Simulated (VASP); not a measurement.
# CrB2 (P6/mmm) in VASP: single point with r2SCAN

Aim: the single point of CrB2 with r2SCAN.

Program: VASP 6.6.1. These are calculated values, not measurements. Logs are shortened: lines on timing, memory, paths and dates and some standing lists are left out, and cuts for length are marked.

## Step 1: The cell of the first run

It takes space group P6/mmm (No. 191, hexagonal). Conventional cell: a = 2.980 Å, b = 2.980 Å, c = 3.055 Å, α = 90.00°, β = 90.00°, γ = 120.00°. Within 3.1 Å of Cr (site symmetry 6/mmm) lie 12 B at 2.30 Å and 8 Cr at 2.98 to 3.05 Å. B (site symmetry -6m2) has 3 B at 1.72 Å and 6 Cr at 2.30 Å within 2.4 Å.

## Step 2: Single point, r2SCAN, collinear spin, ferromagnetic start

Input file POSCAR:

```
CrB2
1.0
    2.9802348768      0.0000000000      0.0000000000
   -1.4901174384      2.5809591125      0.0000000000
    0.0000000000      0.0000000000      3.0548492626
Cr B
1 2
Direct
    0.0000000000      0.0000000000      0.0000000000
    0.3333333333      0.6666666667      0.5000000000
    0.6666666667      0.3333333333      0.5000000000
```

Input file INCAR.step1:

```
  PREC = Accurate
  ENCUT = 520
  ISMEAR = 0
  SIGMA = 0.1
  LREAL = False
  LASPH = True
  NELM = 150
  ISPIN = 2
  MAGMOM = 2.18 0 0
  LMAXMIX = 4
  NBANDS = 20
  GGA = PE
  ALGO = Normal
  EDIFF = 1E-4
  LWAVE = True
  LCHARG = False
```

Input file INCAR.step2:

```
  PREC = Accurate
  ENCUT = 520
  EDIFF = 1E-6
  ISMEAR = 0
  SIGMA = 0.1
  LREAL = False
  LASPH = True
  NELM = 150
  ALGO = Normal
  ISIF = 2
  LWAVE = False
  LCHARG = True
  ISPIN = 2
  MAGMOM = 2.18 0 0
  LORBIT = 11
  LMAXMIX = 4
  METAGGA = R2SCAN
  LMIXTAU = True
  LELF = True
  LVHAR = True
  NBANDS = 20
  ISTART = 1
```

Input file KPOINTS:

```
regular mesh
0
Gamma
  18 18 14
```

Potentials or basis: VASP PAW PBE potentials, release 64 (Cr_pv, B).

Run with:

```console
$ cat potpaw_PBE.64/Cr_pv/POTCAR potpaw_PBE.64/B/POTCAR > POTCAR
$ cp INCAR.step1 INCAR
$ mpirun -np 1 vasp_std > vasp.out
$ cp INCAR.step2 INCAR
$ mpirun -np 1 vasp_std > vasp.out
```

OUTCAR:

```text
PREC = Accurate
   ENCUT = 520
   EDIFF = 1E-6
   ISMEAR = 0
   LREAL = False
   LASPH = True
   NELM = 150
   ISIF = 2
   ISPIN = 2
   LORBIT = 11
   METAGGA = R2SCAN
   ISTART = 1

 ion  position               nearest neighbor table
   1  0.000  0.000  0.000-   2 2.30   3 2.30   2 2.30   3 2.30   2 2.30   2 2.30   3 2.30   3 2.30
                             3 2.30   3 2.30   2 2.30   2 2.30
   2  0.333  0.667  0.500-   3 1.72   3 1.72   3 1.72   1 2.30   1 2.30   1 2.30   1 2.30   1 2.30
                             1 2.30
   3  0.667  0.333  0.500-   2 1.72   2 1.72   2 1.72   1 2.30   1 2.30   1 2.30   1 2.30   1 2.30
                             1 2.30

  LATTYP: Found a hexagonal cell.
 ALAT       =     2.9802348768
 C/A-ratio  =     1.0250364112

  Lattice vectors:

 A1 = (   2.9802348768,   0.0000000000,   0.0000000000)
 A2 = (  -1.4901174384,   2.5809591125,   0.0000000000)
 A3 = (   0.0000000000,   0.0000000000,   3.0548492626)

Analysis of symmetry for initial positions (statically):
=====================================================================
 Subroutine PRICEL returns:
 Original cell was already a primitive cell.

 Routine SETGRP: Setting up the symmetry group for a
 hexagonal supercell.

 Subroutine GETGRP returns: Found 24 space group operations
 (whereof 24 operations were pure point group operations)
 out of a pool of 24 trial point group operations.

The static configuration has the point symmetry D_6h.

Analysis of symmetry for dynamics (positions and initial velocities):
=====================================================================
 Subroutine PRICEL returns:
 Original cell was already a primitive cell.

 Routine SETGRP: Setting up the symmetry group for a
 hexagonal supercell.

 Subroutine GETGRP returns: Found 24 space group operations
 (whereof 24 operations were pure point group operations)
 out of a pool of 24 trial point group operations.

The dynamic configuration has the point symmetry D_6h.

Analysis of structural, dynamic, and magnetic symmetry:
=====================================================================
 Subroutine PRICEL returns:
 Original cell was already a primitive cell.

 Routine SETGRP: Setting up the symmetry group for a
 hexagonal supercell.

 Subroutine GETGRP returns: Found 24 space group operations
 (whereof 24 operations were pure point group operations)
 out of a pool of 24 trial point group operations.

The overall configuration has the point symmetry D_6h.

 Subroutine INISYM returns: Found 24 space group operations
 (whereof 24 operations are pure point group operations),
 and found     1 'primitive' translations

[... 121 lines left out ...]
   METAGGA = R2SCAN    functional components
   LHFCALC =     F    Hartree Fock is set to
   AEXX    =    0.0000 exact exchange contribution
   IVDW    =     0    specifies the selected vdW correction
   LEPSILON=     F    determine dielectric tensor
   LRPA    =     F    only Hartree local field effects (RPA)
 spin polarized calculation
 Gauss-broadening in eV      SIGMA  =   0.10
  energy-cutoff  :      520.00
  volume of cell :       23.50
 maximum number of plane-waves:       660
 NGX is ok and might be reduce to    24
   NGX = 11   NGY = 11   NGZ = 11

 number of electron      17.9999990 magnetization       2.0024724

 Free energy of the ion-electron system (eV)
  ---------------------------------------------------
  ext. energy  EPLUGINS =         0.00000000
  ---------------------------------------------------
  free energy    TOTEN  =       -30.75688025 eV

  energy without entropy =      -30.75080887  energy(sigma->0) =      -30.75384456

 E-fermi :  10.0947     XC(G=0): -14.2262

 val. band max:       10.0919887075   @ k =   0.0556   0.0556   0.4286
 cond. band min:      10.0947672089   @ k =   0.0556   0.0556   0.2143
 fundamental gap:      0.0027785014
 Fermi energy:        10.0947042334

 spin component 1

 k-point     1 :       0.0000    0.0000    0.0000
  band No.  band energies     occupation
      1     -35.8674      1.00000
      2     -35.7335      1.00000
      3     -35.7335      1.00000
      4      -5.2310      1.00000
      5       5.9866      1.00000
      6       6.0894      1.00000
[... 541 lines left out ...]
     19      26.6783      0.00000
     20      28.4714      0.00000

 [... further k-points ...]

 spin component 2

 k-point     1 :       0.0000    0.0000    0.0000
  band No.  band energies     occupation
      1     -33.0429      1.00000
      2     -32.8810      1.00000
      3     -32.8809      1.00000
      4      -5.3013      1.00000
      5       7.0996      1.00000
      6       7.0996      1.00000
[... 541 lines left out ...]
     19      27.4370      0.00000
     20      29.3474      0.00000

 [... further k-points ...]

------------------------ aborting loop because EDIFF is reached ----------------------------------------

  FORCE on cell =-STRESS in cart. coord.  units (eV):
  Direction    XX          YY          ZZ          XY          YZ          ZX
  --------------------------------------------------------------------------------------
  -------------------------------------------------------------------------------------
  Total        0.0544173      0.0544173      0.0931860      0.0000000      0.0000000      0.0000000
  in kB        3.7104470      3.7104470      6.3538903      0.0000000      0.0000000      0.0000000
  external PRESSURE =       4.5915948 kB  Pullay stress =       0.0000000 kB

 VOLUME and BASIS-vectors are now :
 -----------------------------------------------------------------------------
  energy-cutoff  :      520.00
  volume of cell :       23.50
      direct lattice vectors                 reciprocal lattice vectors
     2.980234877  0.000000000  0.000000000     0.335544023  0.193726432  0.000000000
    -1.490117438  2.580959112  0.000000000     0.000000000  0.387452864  0.000000000
     0.000000000  0.000000000  3.054849263     0.000000000  0.000000000  0.327348394

 POSITION                                       TOTAL-FORCE (eV/Angst)
 -----------------------------------------------------------------------------------
      0.00000      0.00000      0.00000         0.000000      0.000000     -0.000000
     -0.00000      1.72064      1.52742         0.000000      0.000000      0.000000
      1.49012      0.86032      1.52742        -0.000000      0.000000     -0.000000
 -----------------------------------------------------------------------------------
    total drift:                               -0.000000      0.000000      0.000000

  FREE ENERGIE OF THE ION-ELECTRON SYSTEM (eV)
  ---------------------------------------------------
  free  energy   TOTEN  =       -30.7568802522 eV

  energy  without entropy=      -30.7508088700  energy(sigma->0) =      -30.75384456

 total charge

# of ion       s       p       d       tot
------------------------------------------
    1        0.371   6.346   4.322  11.039
    2        0.701   1.342   0.000   2.044
    3        0.701   1.342   0.000   2.044
--------------------------------------------------
tot          1.773   9.031   4.322  15.126

 magnetization (x)

# of ion       s       p       d       tot
------------------------------------------
    1        0.025   0.014   2.100   2.139
    2       -0.013  -0.053   0.000  -0.067
    3       -0.013  -0.053   0.000  -0.067
--------------------------------------------------
tot         -0.002  -0.093   2.100   2.006
```

OSZICAR.step1:

```text
N       E                     dE             d eps       ncg     rms          rms(c)
DAV:   1     0.129895060072E+03    0.12990E+03   -0.89027E+03 23712   0.945E+02
DAV:   2    -0.249387446554E+02   -0.15483E+03   -0.14670E+03 24820   0.288E+02
DAV:   3    -0.298366061117E+02   -0.48979E+01   -0.48226E+01 27508   0.546E+01
DAV:   4    -0.298671435003E+02   -0.30537E-01   -0.30509E-01 26968   0.436E+00
DAV:   5    -0.298673227941E+02   -0.17929E-03   -0.17929E-03 26844   0.337E-01    0.241E+01
DAV:   6    -0.289374593644E+02    0.92986E+00   -0.50161E+01 26508   0.668E+01    0.207E+01
DAV:   7    -0.241340550390E+02    0.48034E+01   -0.22393E+01 25220   0.488E+01    0.489E+00
DAV:   8    -0.239376834355E+02    0.19637E+00   -0.57185E-01 26256   0.644E+00    0.196E+00
DAV:   9    -0.239470304705E+02   -0.93470E-02   -0.70993E-02 26032   0.184E+00    0.133E+00
DAV:  10    -0.239544804908E+02   -0.74500E-02   -0.88099E-03 27764   0.787E-01    0.679E-01
DAV:  11    -0.239571484543E+02   -0.26680E-02   -0.39132E-03 26300   0.407E-01    0.498E-01
DAV:  12    -0.239583661843E+02   -0.12177E-02   -0.17830E-03 27008   0.334E-01    0.323E-01
DAV:  13    -0.239594418351E+02   -0.10757E-02   -0.15287E-03 25860   0.340E-01    0.182E-01
DAV:  14    -0.239597411821E+02   -0.29935E-03   -0.64672E-04 27240   0.202E-01    0.941E-02
DAV:  15    -0.239597872199E+02   -0.46038E-04   -0.14059E-04 19720   0.105E-01
   1 F= -.23959787E+02 E0= -.23954158E+02  d E =-.112577E-01  mag=     1.2971
```

It took 9.8 min on 1 thread of Intel Xeon 8259CL, shared host; peak memory 0.32 GiB.

Results:

- Free energy: -30.7569 eV
- Pressure: 0.5 GPa
- Band gap on the k mesh: zero (filled and empty bands overlap)
- Net moment: 2.00 μB per cell
- Site moments: Cr +2.14; B -0.07 μB
- Valence electrons inside the program's atomic spheres: Cr 11.04; B 2.04

Caveat: the PAW data sets were made with another functional, which shifts forces and pressure a little; a cell with one magnetic atom can't hold antiferromagnetic order, which such compounds often take.
